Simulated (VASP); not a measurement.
**TaRu: single point with r2SCAN**

TaRu:

```xyz
2
Lattice="3.1861 0.0000 0.0000 0.0000 3.1861 0.0000 0.0000 0.0000 3.1861" Properties=species:S:1:pos:R:3 pbc="T T T"
Ta    1.5931    1.5931    1.5931
Ru    0.0000    0.0000    0.0000
```

This cell differs from its parent crystal: volume scaled by 1.03.

```json
{
  "Program": "VASP 6.6.1",
  "Task": "single point",
  "Functional": "r2SCAN",
  "Potentials or basis": "VASP PAW PBE potentials, release 64 (Ta_pv, Ru_pv)",
  "Cutoff": "520 eV",
  "k mesh": "14 × 14 × 14",
  "Occupations": "gaussian, width 0.1 eV",
  "Spin": "no spin polarisation",
  "Dipole correction": "no",
  "Further INCAR settings": "ALGO = Normal; EDIFF = 1e-07; NBANDS = 20"
}
```

```
Pressure : -6.5 GPa
```

Levels at points of the mesh, in eV from the Fermi level:
```csv
k point,band 10,band 11,band 12,band 13,band 14,band 15
"(0.00, 0.00, 0.00)",-2.56,-2.56,-2.56,1.04,1.04,4.07
"(0.50, 0.00, 0.00)",-2.62,-2.62,-2.46,-1.59,-0.05,-0.05
"(0.50, 0.50, 0.00)",-4.31,-0.36,0.10,0.27,0.27,1.61
"(0.50, 0.50, 0.50)",-3.14,-3.14,-3.14,-0.28,-0.28,4.36
```

It took 2.1 min on 1 thread of Intel(R) Xeon(R) 6975P-C (Granite Rapids), on a shared host, peak memory 0.2 GiB.

Caveat: the PAW data sets were made with another functional, which shifts forces and pressure a little; spin-orbit coupling is left out, which moves the levels of the heavy elements.
